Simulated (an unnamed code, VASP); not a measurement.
# Al36Ga13N48 (start site: Ga_i (6-fold void)): VASP beside the unnamed code, part 2 of 2

One calculation is typed for both programs; each brings its own data sets. How far apart do they land? The cell is taken from a series of runs on this material, whose earlier steps may have relaxed, scaled, displaced or heated it; both programs get it as it stands.

VASP 6.6.1 and the unnamed code.

So far. Step 2 (VASP: single point, r2SCAN, pair 1): The run ends at a pressure of -3.54 GPa, with forces up to 0.19 eV/Å.

**5. VASP: single point, r2SCAN, pair 2**

Level of this step: r2SCAN; plane waves and PAW (Al, Ga_d, N) (VASP).

A single point takes one fixed geometry, so differences don't come from the geometry; what else differs is listed under the comparison.

INCAR reads:

```
SYSTEM = Al36Ga13N48
PREC = Accurate
ENCUT = 580
EDIFF = 1E-06
NELM = 120
ISMEAR = -1
SIGMA = 0.01
LREAL = Auto
ALGO = Normal
METAGGA = R2SCAN
LASPH = .TRUE.
NELECT = 516
NBANDS = 328
LORBIT = 11
LWAVE = .FALSE.
LCHARG = .FALSE.
ISIF = 2
ISYM = 0
GGA_COMPAT = .FALSE.
EFERMI = MIDGAP
LMIXTAU = .TRUE.
NCORE = 2
```

POSCAR reads:

```
Al36Ga13N48
1.0
   10.0869203595      0.0000000000      0.0002527838
    0.0000000000      9.3901567821      0.0000000000
   -0.0064481587      0.0000000000     10.8360190400
Al Ga N
36 13 48
Direct
    0.2196950850      0.1784031664      0.0682845795
    0.9974196052      0.1719259650      0.4224047170
    0.0144132758      0.0000423154      0.1653625711
    0.2516862639      0.1660708327      0.5849381918
[... 2 atom lines left out ...]
    0.2521020551      0.5022349396      0.0834376831
[... 1 atom line left out ...]
    0.9971740737      0.3412211410      0.1677760229
[... 3 atom lines left out ...]
    0.2378324624      0.8305753263      0.0822124506
[... 5 atom lines left out ...]
    0.7722235824      0.1779172532      0.0757933129
    0.5097339032      0.1639596790      0.4195647825
    0.5907490296      0.0068017721      0.1685731102
[... 1 atom line left out ...]
    0.5034361871      0.1691306102      0.9180819956
[... 2 atom lines left out ...]
    0.5010820782      0.5001032273      0.4179230951
    0.5085774331      0.3338353488      0.1632953251
[... 2 atom lines left out ...]
    0.5009935961      0.3349077598      0.6656341351
[... 1 atom line left out ...]
    0.5049236249      0.8336143627      0.4193415760
    0.5013565315      0.6723043430      0.1663861287
[... 1 atom line left out ...]
    0.5013126706      0.8358851854      0.9208408153
[... 1 atom line left out ...]
    0.2211620723      0.9881001347      0.3527255370
[... 1 atom line left out ...]
    0.2481411382      0.3350505282      0.3347362709
[... 3 atom lines left out ...]
    0.7711859306      0.9973376543      0.3467836333
[... 1 atom line left out ...]
    0.7491218497      0.3350914219      0.3343534728
[... 3 atom lines left out ...]
    0.3850064135      0.0995016397      0.2174306806
    0.0340701984      0.9977732321      0.3427728078
    0.0364937251      0.1763553334      0.0761279303
    0.3129592488      0.1605679694      0.4162848903
    0.2284514886      0.0054264939      0.1660288910
[... 2 atom lines left out ...]
    0.3119917090      0.1678220488      0.9206912696
    0.3122515503      0.9994193679      0.6632010196
    0.0564448597      0.3329722908      0.3334125078
[... 1 atom line left out ...]
    0.3133337732      0.4990216397      0.4200028116
    0.3097000886      0.3267100339      0.1609701982
[... 2 atom lines left out ...]
    0.3129921575      0.5002850411      0.9205889553
    0.3126954318      0.3331953258      0.6611688722
[... 2 atom lines left out ...]
    0.3139249832      0.8320788495      0.4215450040
    0.3115422404      0.6704288736      0.1631026596
[... 2 atom lines left out ...]
    0.3123897050      0.8349789284      0.9237593194
[... 1 atom line left out ...]
    0.5796101131      0.9951643805      0.3457300680
    0.5860721228      0.1796483569      0.0731231031
    0.8131855881      0.1734019972      0.4246827687
    0.8012624834      0.0015054415      0.1642395769
[... 1 atom line left out ...]
    0.5613201155      0.1672303213      0.5863691450
[... 2 atom lines left out ...]
    0.5557690946      0.3336738629      0.3336671723
    0.5592381974      0.5042629266      0.0842833099
[... 1 atom line left out ...]
    0.8125096306      0.3411469812      0.1666738711
[... 5 atom lines left out ...]
    0.5710096081      0.8341141333      0.0838197382
[... 5 atom lines left out ...]
    0.8121835628      0.6651065199      0.6648775692
```

KPOINTS reads:

```
Points of the shifted mesh
1
Reciprocal
 0.2500000000  0.2500000000  0.2500000000 1
```

The projector-augmented-wave data sets are Al, Ga_d and N (PBE family, release 64).

Launch:

```
mpirun -np 8 vasp_std
```

Numbers of over 12 decimals in the logs are rounded to 6 here.

The log of the run:

```text
[banner, memory and clock lines left out]
running    8 mpi-ranks, on    1 nodes
[...]
[... a notice as in an earlier step ...]

 LDA part: xc-table for (None), standard interpolation
 POSCAR, INCAR and KPOINTS ok, starting setup
[...]
entering main loop
       N       E                     dE             d eps       ncg     rms          rms(c)
DAV:   1     0.794636579590E+04    0.79464E+04   -0.20489E+05   656   0.226E+03
DAV:   2     0.133948944343E+04   -0.66069E+04   -0.61544E+04   664   0.668E+02
DAV:   3    -0.904160759116E+03   -0.22437E+04   -0.20632E+04   936   0.276E+02
DAV:   4    -0.116997480433E+04   -0.26581E+03   -0.26241E+03   928   0.103E+02
DAV:   5    -0.118246001719E+04   -0.12485E+02   -0.12374E+02   960   0.254E+01BRMIX: very serious problems
 the old and the new charge density differ
 old charge density:   517.00000 new  516.00000
    0.586E+01
DAV:   6    -0.101232949746E+04    0.17013E+03   -0.33740E+02  1200   0.574E+01    0.242E+01
DAV:   7    -0.969886252740E+03    0.42443E+02   -0.47556E+01   784   0.164E+01    0.145E+01
DAV:   8    -0.100868573637E+04   -0.38799E+02   -0.15813E+01   832   0.209E+01    0.603E+00
DAV:   9    -0.960923479795E+03    0.47762E+02   -0.10965E+01   712   0.121E+01    0.251E+00
[...]
DAV:  38    -0.966260067815E+03    0.56444E-04   -0.14306E-04   936   0.189E-01    0.163E-02
DAV:  39    -0.966260078642E+03   -0.10827E-04   -0.82501E-05   768   0.288E-02    0.182E-02
DAV:  40    -0.966260079261E+03   -0.61904E-06   -0.60367E-06   576   0.643E-03
   1 F= -.96626008E+03 E0= -.96626008E+03  d E =0.000000E+00
```

Parts of OUTCAR (step 5):

```text
  FREE ENERGIE OF THE ION-ELECTRON SYSTEM (eV)
  ---------------------------------------------------
  free  energy   TOTEN  =      -966.2600792609 eV

  energy  without entropy=     -966.2600792609  energy(sigma->0) =     -966.26007926
```

The run ends at a pressure of 0.98 GPa, with forces up to 0.21 eV/Å.

**6. The unnamed code: single point, r2SCAN, pair 2**

The same cell, functional, mesh and smearing now go to the unnamed code.

The cell is taken from a series of runs on this material, whose earlier steps may have relaxed, scaled, displaced or heated it; both programs get it as it stands.

input.yaml reads:

```yaml
crystal:
  checkpoint: "../qp1.relax.run"
  host: checkpoint
total_charge: 1
basis:
  ecutwfc: 500
  xc_grid: 2
hamiltonian:
  xc: r2scan
kpoints:
  mp_grid: { grid: [1, 1, 1], shift: [0.25, 0.25, 0.25] }
scf:
  occupations: { method: fermi_dirac, width: 0.01 }
  max_iter: 80
output:
  forces: true
  eigenvalues: true
  charged_corrections:
    epsilon: [4.99, 4.79, 4.8]
    static_epsilon: [9.98, 8.63, 8.67]
    defect_position: [0.404496, 0.166667, 0.25014]
checkpoint:
  write: "../qp1.r2scan.run"
  compress: false
  write_wavefunctions: false
  write_every: 100000
```

Launch:

```
dft run input.yaml --threads 4 --pin off --max-ram 14131MiB --backend cpu --events-out ev --progress --plain --runs-dir out
```

The log of the run:

```text
[...]
Crystal: 97 atoms, lattice volume = 1026.364 Å³
Basis set: ecut = 500 eV, 25977 PW (Γ), exchange–correlation on 150×144×160 points (8 copies of the dense FFT grid, shifted against one another)
Bands: 355, of which v1, the nominal top of the filled ones, is band 258 counted from 1 (257 counted from 0)
Symmetry: 1 space group operations
[...]
k-points: 1
[...]
atom   6  N      0.14838048     0.02119160    -0.00787023
  atom   7  N     -0.00099972    -0.01679215    -0.00679852
  atom   8  N      0.17374399     0.08267596     0.00930910
[...]
atom  94  N      0.01263905    -0.00446198     0.00731664
  atom  95  N      0.05246688    -0.01625118     0.09271077
  atom  96  N      0.01485056     0.00261704    -0.05832869
  atom  97  Ga    -0.21631797    -0.10469650    -0.05322006
  max |Σ_I F_I| component: 1.08e-1 eV/Å
[...]
--- Band table (eV) ---
  k-point 0: bands = [... 254 lower, 7.4481, 7.5853, 7.5999, 9.6935, 12.3618, 12.6089, 12.7672, 13.2904, ... 37 higher]
```

Run time: 51 s. Hardware: 4 threads of Arm Neoverse V1, shared host; peak memory 2.7 GiB.

**7. Differences**

Compared:

```csv
quantity,unnamed code,VASP,difference
gap on the k mesh (eV),2.668,2.666,+0.002
```

Forces on 8 of the 97 atoms, those with the largest forces and the largest differences (eV/Å; atoms numbered as in POSCAR):

```csv
atom,"unnamed code x, y, z","VASP x, y, z"
Ga49,"-0.216, -0.105, -0.053","-0.087, -0.071, -0.047"
N53,"0.174, 0.083, 0.009","0.090, 0.037, -0.080"
N68,"-0.023, 0.024, 0.063","0.045, 0.015, 0.139"
N76,"0.075, -0.029, 0.068","0.120, -0.017, 0.146"
N80,"0.091, 0.010, 0.085","0.142, 0.009, 0.156"
N85,"0.061, -0.002, -0.087","0.083, 0.001, -0.161"
N92,"0.077, 0.036, 0.062","0.120, 0.024, 0.142"
N96,"0.052, -0.016, 0.093","0.112, -0.014, 0.166"
```

The forces differ by 31 meV/Å r.m.s., which is 54.6 % of the r.m.s. force of 0.057 eV/Å (both taken over all components). A gap on the mesh is an upper bound, since the band edges may lie between its points. The cell carries a charge of +1 e against a uniform background, so its pressure also hangs on how the neutralising background is counted, and in a defect's cell a gap may be the spacing between its levels.

**8. Outcome**

| Property | Result |
| --- | --- |
| r.m.s. force difference (single point, r2SCAN, pair 1) | 30 meV/Å |
| r.m.s. force difference (single point, r2SCAN, pair 2) | 31 meV/Å |

The r.m.s. force difference is 31 meV/Å (single point, r2SCAN, pair 2), beyond the 12 meV/Å picked in this series as the mark of a large difference. What causes the difference of the single point, r2SCAN, pair 1 pair stays open here. What causes the difference of the single point, r2SCAN, pair 2 pair stays open here. How closely two codes agree says nothing of how well the functional describes the real material.

[Lines on the potential files, build, host, timing and source positions are cut from VASP's logs without a mark.]

[Logs are printed without paths, hosts, clocks, repeated set-up lines and the standing remarks that a program may print on its own settings, such as how far it seeks lower states.]

[Hosts, paths, dates, database ids (printed as entryN), source tags and the programs' standing remarks are cut or masked in the printed files.]

[VASP runs that did not converge can be left out without a line of their own.]
